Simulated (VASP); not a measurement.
# B2Ru (Pmmn) in VASP: notebook

B2Ru is run at these levels: r2SCAN; tasks: single point.

All numbers are computed with VASP 6.6.1; they aren't measurements. Logs are shortened: lines on timing, memory, paths and dates and some standing lists are left out, and cuts for length are marked.

## 1. The cell of the first run

Symmetry: Pmmn, No. 59, orthorhombic system. Conventional cell: a = 2.986 Å, b = 4.782 Å, c = 4.143 Å, α = 90.00°, β = 90.00°, γ = 90.00°. Within 2.5 Å of B (site symmetry m) lie 3 B at 1.89 to 1.95 Å and 4 Ru at 2.19 to 2.36 Å. Ru (site symmetry mm2) has 8 B at 2.19 to 2.36 Å and 6 Ru at 2.99 to 3.12 Å within 3.2 Å.

## 2. Single point, r2SCAN (9.86 Å³/atom)

POSCAR reads:

```
B2Ru
1.0
    2.9862180217      0.0000000000      0.0000000000
    0.0000000000      4.7821324773      0.0000000000
    0.0000000000      0.0000000000      4.1428031480
B Ru
4 2
Direct
    0.0000000000      0.8028909003      0.3623022168
    0.0000000000      0.1971090997      0.3623022168
    0.5000000000      0.3028909003      0.6376977832
    0.5000000000      0.6971090997      0.6376977832
    0.0000000000      0.0000000000      0.8396602377
    0.5000000000      0.5000000000      0.1603397623
```

INCAR.step1 reads:

```
SYSTEM = B2Ru
  PREC = Accurate
  ENCUT = 520
  ISMEAR = 0
  SIGMA = 0.1
  LREAL = .FALSE.
  LASPH = .TRUE.
  NELM = 80
  NBANDS = 29
  GGA = PE
  ALGO = Normal
  EDIFF = 1E-4
  LWAVE = .TRUE.
  LCHARG = .FALSE.
```

INCAR.step2 reads:

```
SYSTEM = B2Ru
  PREC = Accurate
  ENCUT = 520
  EDIFF = 1E-6
  ISMEAR = 0
  SIGMA = 0.1
  LREAL = .FALSE.
  LASPH = .TRUE.
  NELM = 80
  ALGO = Normal
  ISIF = 2
  LWAVE = .FALSE.
  LCHARG = .FALSE.
  METAGGA = R2SCAN
  LMIXTAU = .TRUE.
  NBANDS = 29
  ISTART = 1
```

KPOINTS reads:

```
Automatic mesh
0
G
  12 8 10
  0 0 0
```

Potentials or basis: VASP PAW PBE potentials, release 64 (B, Ru_pv).

Started as:

```bash
> cat potpaw_PBE.64/B/POTCAR potpaw_PBE.64/Ru_pv/POTCAR > POTCAR
> cp INCAR.step1 INCAR
> mpirun -np 1 vasp_std > vasp.out
> cp INCAR.step2 INCAR
> mpirun -np 1 vasp_std > vasp.out
```

OUTCAR:

```text
SYSTEM = B2Ru
   PREC = Accurate
   ENCUT = 520
   EDIFF = 1E-6
   ISMEAR = 0
   LREAL = .FALSE.
   LASPH = .TRUE.
   NELM = 80
   ISIF = 2
   METAGGA = R2SCAN
   ISTART = 1

 ion  position               nearest neighbor table
   1  0.000  0.803  0.362-   2 1.89   4 1.95   4 1.95   5 2.19   6 2.24   6 2.24   5 2.36
   2  0.000  0.197  0.362-   1 1.89   3 1.95   3 1.95   5 2.19   6 2.24   6 2.24   5 2.36
   3  0.500  0.303  0.638-   4 1.89   2 1.95   2 1.95   6 2.19   5 2.24   5 2.24   6 2.36
   4  0.500  0.697  0.638-   3 1.89   1 1.95   1 1.95   6 2.19   5 2.24   5 2.24   6 2.36
   5  0.000  0.000  0.840-   1 2.19   2 2.19   3 2.24   4 2.24   3 2.24   4 2.24   1 2.36   2 2.36
                             6 3.12   6 3.12   6 3.12   6 3.12
   6  0.500  0.500  0.160-   3 2.19   4 2.19   1 2.24   2 2.24   1 2.24   2 2.24   3 2.36   4 2.36
                             5 3.12   5 3.12   5 3.12   5 3.12

  LATTYP: Found a simple orthorhombic cell.
 ALAT       =     2.9862180217
 B/A-ratio  =     1.3873076640
 C/A-ratio  =     1.6014009836

  Lattice vectors:

 A1 = (  -2.9862180217,   0.0000000000,   0.0000000000)
 A2 = (   0.0000000000,   0.0000000000,   4.1428031480)
 A3 = (   0.0000000000,   4.7821324773,   0.0000000000)

Analysis of symmetry for initial positions (statically):
=====================================================================
 Subroutine PRICEL returns:
 Original cell was already a primitive cell.

 Routine SETGRP: Setting up the symmetry group for a
 simple orthorhombic supercell.

 Subroutine GETGRP returns: Found  8 space group operations
 (whereof  4 operations were pure point group operations)
 out of a pool of  8 trial point group operations.

The static configuration has the point symmetry C_2v.
 The point group associated with its full space group is D_2h.

Analysis of symmetry for dynamics (positions and initial velocities):
=====================================================================
 Subroutine PRICEL returns:
 Original cell was already a primitive cell.

 Routine SETGRP: Setting up the symmetry group for a
 simple orthorhombic supercell.

 Subroutine GETGRP returns: Found  8 space group operations
 (whereof  4 operations were pure point group operations)
 out of a pool of  8 trial point group operations.

The dynamic configuration has the point symmetry C_2v.
 The point group associated with its full space group is D_2h.

 Subroutine INISYM returns: Found  8 space group operations
 (whereof  4 operations are pure point group operations),
 and found     1 'primitive' translations

----------------------------------------------------------------------------------------

                                     Primitive cell

  volume of cell :      59.1613

  direct lattice vectors                    reciprocal lattice vectors
     2.986218022  0.000000000  0.000000000     0.334871732  0.000000000  0.000000000
     0.000000000  4.782132477  0.000000000     0.000000000  0.209111731  0.000000000
     0.000000000  0.000000000  4.142803148     0.000000000  0.000000000  0.241382456

  length of vectors
     2.986218022  4.782132477  4.142803148     0.334871732  0.209111731  0.241382456

  position of ions in fractional coordinates (direct lattice)
     0.000000000  0.802890900  0.362302217
     0.000000000  0.197109100  0.362302217
     0.500000000  0.302890900  0.637697783
     0.500000000  0.697109100  0.637697783
     0.000000000  0.000000000  0.839660238
     0.500000000  0.500000000  0.160339762

  ion indices of the primitive-cell ions
   primitive index   ion index
                 1           1
                 2           2
                 3           3
                 4           4
                 5           5
                 6           6

----------------------------------------------------------------------------------------

 KPOINTS: Automatic mesh

Automatic generation of k-mesh.
 Grid dimensions read from file:
 generate k-points for:   12    8   10

 Generating k-lattice:

  Cartesian coordinates                     Fractional coordinates (reciprocal lattice)
     0.027905978  0.000000000  0.000000000     0.083333333  0.000000000  0.000000000
     0.000000000  0.026138966  0.000000000     0.000000000  0.125000000  0.000000000
     0.000000000  0.000000000  0.024138246     0.000000000  0.000000000  0.100000000

  Length of vectors
     0.027905978  0.026138966  0.024138246

  Shift w.r.t. Gamma in fractional coordinates (k-lattice)
     0.000000000  0.000000000  0.000000000

 Subroutine IBZKPT returns following result:
 ===========================================

 Found    210 irreducible k-points:

 Following reciprocal coordinates:
            Coordinates               Weight
  0.000000  0.000000  0.000000      1.000000
  0.083333  0.000000  0.000000      2.000000
  0.166667  0.000000  0.000000      2.000000
  0.250000  0.000000  0.000000      2.000000
  0.333333  0.000000  0.000000      2.000000
  0.416667  0.000000  0.000000      2.000000
[... 16 lines left out ...]
  0.083333  0.375000  0.000000      4.000000
  0.166667  0.375000  0.000000      4.000000
 [... further k-points ...]
   k-points           NKPTS =    210   k-points in BZ     NKDIM =    210   number of bands    NBANDS=     29
   number of dos      NEDOS =    301   number of ions     NIONS =      6
   total plane-waves  NPLWV =  27648
   dimension x,y,z NGX =    24 NGY =   36 NGZ =   32
   dimension x,y,z NGXF=    48 NGYF=   72 NGZF=   64
   ions per type =               4   2
   NGX,Y,Z   is equivalent  to a cutoff of  13.36, 12.52, 12.84 a.u.
   NGXF,Y,Z  is equivalent  to a cutoff of  26.72, 25.03, 25.68 a.u.
 SYSTEM =  B2Ru
   PREC   = accura    normal or accurate (medium, high low for compatibility)
   ISTART =      1    job   : 0-new  1-cont  2-samecut
   ICHARG =      0    charge: 1-file 2-atom 10-const
   ISPIN  =      1    spin polarized calculation?
   LNONCOLLINEAR =      F non collinear calculations
   LSORBIT =      F    spin-orbit coupling
   LASPH  =      T    aspherical Exc in radial PAW
   ENCUT  =  520.0 eV  38.22 Ry    6.18 a.u.   5.55  8.89  7.70*2*pi/ulx,y,z
   NELM   =     80;   NELMIN=  2; NELMDL=  0     # of ELM steps
   EDIFF  = 0.1E-05   stopping-criterion for ELM
   LREAL  =      F    real-space projection
   EDIFFG = 0.1E-04   stopping-criterion for IOM
   NSW    =      0    number of steps for IOM
   IBRION =     -1    ionic relax: 0-MD 1-quasi-New 2-CG
   NFREE  =      0    steps in history (QN), initial steepest desc. (CG)
   ISIF   =      2    stress and relaxation
   ISYM   =      2    0-nonsym 1-usesym 2-fastsym
   POTIM  = 0.5000    time-step for ionic-motion
   TEBEG  =    0.0;   TEEND  =   0.0 temperature during run
   PSTRESS=    0.0 pullay stress
   NELECT =      40.0000    total number of electrons
   NUPDOWN=      -1.0000    fix difference up-down
   EMIN   =  10.00;   EMAX   =-10.00  energy-range for DOS
   EFERMI =   0.00;   METHOD = LEGACY
   ISMEAR =     0;   SIGMA  =   0.10  broadening in eV -4-tet -1-fermi 0-gaus
   EFERMI_NEDOS =   21; number of points for ismear=-14 and -15
   IALGO  =     38    algorithm
   IMIX   =      4    mixing-type and parameters
     AMIX     =   0.40;   BMIX     =  1.00
     AMIX_MAG =   1.60;   BMIX_MAG =  1.00
  volume/ion in A,a.u.               =       9.86        66.54
  Fermi-wavevector in a.u.,A,eV,Ry     =   1.436864  2.715279 28.090295  2.064578
  Thomas-Fermi vector in A             =   2.556005
   LORBIT       =      0    0 simple, 1 ext, 2 COOP (PROOUT), +10 PAW based schemes
   METAGGA = R2SCAN    functional components
   LHFCALC =     F    Hartree Fock is set to
   AEXX    =    0.0000 exact exchange contribution
   IVDW    =     0    specifies the selected vdW correction
   LEPSILON=     F    determine dielectric tensor
   LRPA    =     F    only Hartree local field effects (RPA)
 non-spin polarized calculation
 Gauss-broadening in eV      SIGMA  =   0.10
  energy-cutoff  :      520.00
  volume of cell :       59.16
 maximum number of plane-waves:      1622
 NGX is ok and might be reduce to    24
   NGX = 11   NGY = 17   NGZ = 15

 number of electron      39.9999995 magnetization

 Free energy of the ion-electron system (eV)
  ---------------------------------------------------
  ext. energy  EPLUGINS =         0.00000000
  ---------------------------------------------------
  free energy    TOTEN  =       -81.69104723 eV

  energy without entropy =      -81.68547317  energy(sigma->0) =      -81.68826020

 E-fermi :   9.1662     XC(G=0): -13.6085

 val. band max:        9.1612207454   @ k =   0.1667   0.1250   0.4000
 cond. band min:       9.2019256453   @ k =   0.3333   0.1250   0.3000
 fundamental gap:      0.0407048999
 Fermi energy:         9.1661833497

 k-point     1 :       0.0000    0.0000    0.0000
  band No.  band energies     occupation
      1     -35.8183      2.00000
      2     -35.7852      2.00000
      3     -35.5977      2.00000
      4     -35.4409      2.00000
      5     -35.3948      2.00000
      6     -35.3495      2.00000
[... 21 lines left out ...]
     28      16.5385      0.00000
     29      16.5506      0.00000

 k-point     2 :       0.0833    0.0000    0.0000
  band No.  band energies     occupation
      1     -35.8163      2.00000
      2     -35.7845      2.00000
      3     -35.5934      2.00000
      4     -35.4419      2.00000
      5     -35.4085      2.00000
      6     -35.3651      2.00000
[... 21 lines left out ...]
     28      16.7245      0.00000
     29      16.8176      0.00000

 k-point     3 :       0.1667    0.0000    0.0000
  band No.  band energies     occupation
      1     -35.8110      2.00000
      2     -35.7830      2.00000
      3     -35.5811      2.00000
      4     -35.4457      2.00000
      5     -35.4452      2.00000
      6     -35.4075      2.00000
[... 21 lines left out ...]
     28      16.7405      0.00000
     29      17.3759      0.00000

 k-point     4 :       0.2500    0.0000    0.0000
  band No.  band energies     occupation
      1     -35.8036      2.00000
      2     -35.7814      2.00000
      3     -35.5625      2.00000
      4     -35.4956      2.00000
      5     -35.4654      2.00000
      6     -35.4514      2.00000
[... 21 lines left out ...]
     28      16.5150      0.00000
     29      17.4097      0.00000

 k-point     5 :       0.3333    0.0000    0.0000
  band No.  band energies     occupation
      1     -35.7958      2.00000
      2     -35.7808      2.00000
      3     -35.5439      2.00000
      4     -35.5400      2.00000
      5     -35.5235      2.00000
      6     -35.4615      2.00000
[... 21 lines left out ...]
     28      16.2191      0.00000
     29      17.4320      0.00000
[... 510 lines left out ...]
     28      16.2342      0.00000
     29      17.5065      0.00000

 k-point    22 :       0.0000    0.3750    0.0000
  band No.  band energies     occupation
      1     -35.8129      2.00000
      2     -35.8017      2.00000
      3     -35.5437      2.00000
      4     -35.4850      2.00000
      5     -35.3808      2.00000
      6     -35.3635      2.00000
[... 21 lines left out ...]
     28      16.9457      0.00000
     29      17.1508      0.00000

 k-point    23 :       0.0833    0.3750    0.0000
  band No.  band energies     occupation
      1     -35.8110      2.00000
      2     -35.8000      2.00000
      3     -35.5428      2.00000
      4     -35.4864      2.00000
      5     -35.3939      2.00000
      6     -35.3769      2.00000
[... 21 lines left out ...]
     28      17.3144      0.00000
     29      17.3155      0.00000

 k-point    24 :       0.1667    0.3750    0.0000
  band No.  band energies     occupation
      1     -35.8057      2.00000
      2     -35.7957      2.00000
      3     -35.5420      2.00000
      4     -35.4932      2.00000
      5     -35.4276      2.00000
      6     -35.4104      2.00000
[... 21 lines left out ...]
     28      17.3716      0.00000
     29      17.4120      0.00000

 [... further k-points ...]

------------------------ aborting loop because EDIFF is reached ----------------------------------------

  FORCE on cell =-STRESS in cart. coord.  units (eV):
  Direction    XX          YY          ZZ          XY          YZ          ZX
  --------------------------------------------------------------------------------------
  -------------------------------------------------------------------------------------
  Total       -8.2444575     -8.2085123     -8.2925282      0.0000000      0.0000000      0.0000000
  in kB     -223.2725081   -222.2990586   -224.5743362      0.0000000      0.0000000      0.0000000
  external PRESSURE =    -223.3819676 kB  Pullay stress =       0.0000000 kB

 VOLUME and BASIS-vectors are now :
 -----------------------------------------------------------------------------
  energy-cutoff  :      520.00
  volume of cell :       59.16
      direct lattice vectors                 reciprocal lattice vectors
     2.986218022  0.000000000  0.000000000     0.334871732  0.000000000  0.000000000
     0.000000000  4.782132477  0.000000000     0.000000000  0.209111731  0.000000000
     0.000000000  0.000000000  4.142803148     0.000000000  0.000000000  0.241382456

 POSITION                                       TOTAL-FORCE (eV/Angst)
 -----------------------------------------------------------------------------------
      0.00000      3.83953      1.50095        -0.000000     -0.002238      0.015872
      0.00000      0.94260      1.50095         0.000000      0.002238      0.015872
      1.49311      1.44846      2.64186         0.000000     -0.002238     -0.015872
      1.49311      3.33367      2.64186         0.000000      0.002238     -0.015872
      0.00000      0.00000      3.47855         0.000000      0.000000      0.008972
      1.49311      2.39107      0.66426         0.000000      0.000000     -0.008972
 -----------------------------------------------------------------------------------
    total drift:                                0.000000     -0.000000      0.000000

  FREE ENERGIE OF THE ION-ELECTRON SYSTEM (eV)
  ---------------------------------------------------
  free  energy   TOTEN  =       -81.6910472283 eV

  energy  without entropy=      -81.6854731699  energy(sigma->0) =      -81.68826020
```

Wall time 15 min (1 thread of Intel Xeon 8259CL, shared host); peak memory 0.39 GiB.

Results:

- Free energy: -81.6910 eV
- Pressure: -22.3 GPa
- Largest force: 0.016 eV/Å
- Band gap on the k mesh: zero (bands 20 and 21 overlap by 1.21 eV)

Forces on the atoms (eV/Å):
```
B    0.000 -0.002  0.016
B    0.000  0.002  0.016
B    0.000 -0.002 -0.016
B    0.000  0.002 -0.016
Ru   0.000  0.000  0.009
Ru   0.000  0.000 -0.009
```

Stress tensor (GPa, compression positive):
```
-22.33   0.00   0.00
  0.00 -22.23   0.00
  0.00   0.00 -22.46
```

Caveat: the cell stands under tension; the PAW data sets were made with another functional, which shifts forces and pressure a little.

## 3. Single point, r2SCAN

This run uses another cell than the first one, of 8.96 Å³/atom.

POSCAR reads:

```
B2Ru
1.0
    2.8704129596      0.0000000000      0.0000000000
    0.0000000000      4.6403084190      0.0000000000
    0.0000000000      0.0000000000      4.0378808341
B Ru
4 2
Direct
    0.0000000000      0.8039374085      0.3625471542
    0.0000000000      0.1960625915      0.3625471542
    0.5000000000      0.3039374085      0.6374528458
    0.5000000000      0.6960625915      0.6374528458
    0.0000000000      0.0000000000      0.8467087077
    0.5000000000      0.5000000000      0.1532912923
```

INCAR.step1 reads:

```
ALGO = Normal ; EDIFF = 1E-4
ENCUT = 520 ; GGA = PE
ISMEAR = 0 ; LASPH = T
LCHARG = F ; LREAL = F
LWAVE = T ; NBANDS = 29
NELM = 100 ; PREC = Accurate
SIGMA = 0.1
```

INCAR.step2 reads:

```
ALGO = Normal ; EDIFF = 1E-6
ENCUT = 520 ; ISIF = 2
ISMEAR = 0 ; ISTART = 1
LASPH = T ; LCHARG = F
LMIXTAU = T ; LREAL = F
LWAVE = F ; METAGGA = R2SCAN
NBANDS = 29 ; NELM = 100
PREC = Accurate ; SIGMA = 0.1
```

KPOINTS reads:

```
k-points
0
Gamma
  12 8 10
```

Potentials or basis: VASP PAW PBE potentials, release 64 (B, Ru_pv).

Started as:

```bash
> cat potpaw_PBE.64/B/POTCAR potpaw_PBE.64/Ru_pv/POTCAR > POTCAR
> cp INCAR.step1 INCAR
> mpirun -np 1 vasp_std > vasp.out
> cp INCAR.step2 INCAR
> mpirun -np 1 vasp_std > vasp.out
```

Run time: 20 min. Hardware: 1 thread of Intel Xeon 8259CL, shared host; peak memory 0.37 GiB.

Results (log left out):

```yaml
Free_energy: -82.0878 eV
Pressure: 0.6 GPa
Largest_force: 0.015 eV/Å
Band_gap_on_the_k_mesh: zero (bands 20 and 21 overlap by 1.47 eV)
```

Forces in eV/Å, atoms in the order of the input:
```
B    0.000  0.008  0.008
B    0.000 -0.008  0.008
B    0.000  0.008 -0.008
B    0.000 -0.008 -0.008
Ru   0.000  0.000  0.015
Ru   0.000  0.000 -0.015
```

Stress tensor (GPa, compression positive):
```
0.60 0.00 0.00
0.00 0.63 0.00
0.00 0.00 0.48
```

Levels at points of the mesh, in eV from the Fermi level:
```
           k point  band 18  band 19  band 20  band 21  band 22  band 23
(0.00, 0.00, 0.00)    -2.29    -1.92    -1.25     0.07     1.94     4.35
(0.50, 0.00, 0.00)    -2.36     0.57     0.57     1.84     1.84     1.85
(0.00, 0.50, 0.00)    -3.00    -2.39    -2.39     2.45     2.45     2.76
(0.50, 0.50, 0.00)    -3.83    -0.33    -0.33     1.57     1.57     3.60
(0.00, 0.00, 0.50)    -2.64    -2.02    -1.93    -0.59     0.99     3.02
(0.50, 0.00, 0.50)    -3.11    -0.18    -0.18    -0.12    -0.12     1.13
(0.00, 0.50, 0.50)    -2.79    -1.47    -1.47     0.45     0.45     2.91
(0.50, 0.50, 0.50)    -3.33    -2.62    -2.62     0.96     0.96     1.20
```

Caveat: the PAW data sets were made with another functional, which shifts forces and pressure a little.

(Continued in part 2 of 2.)
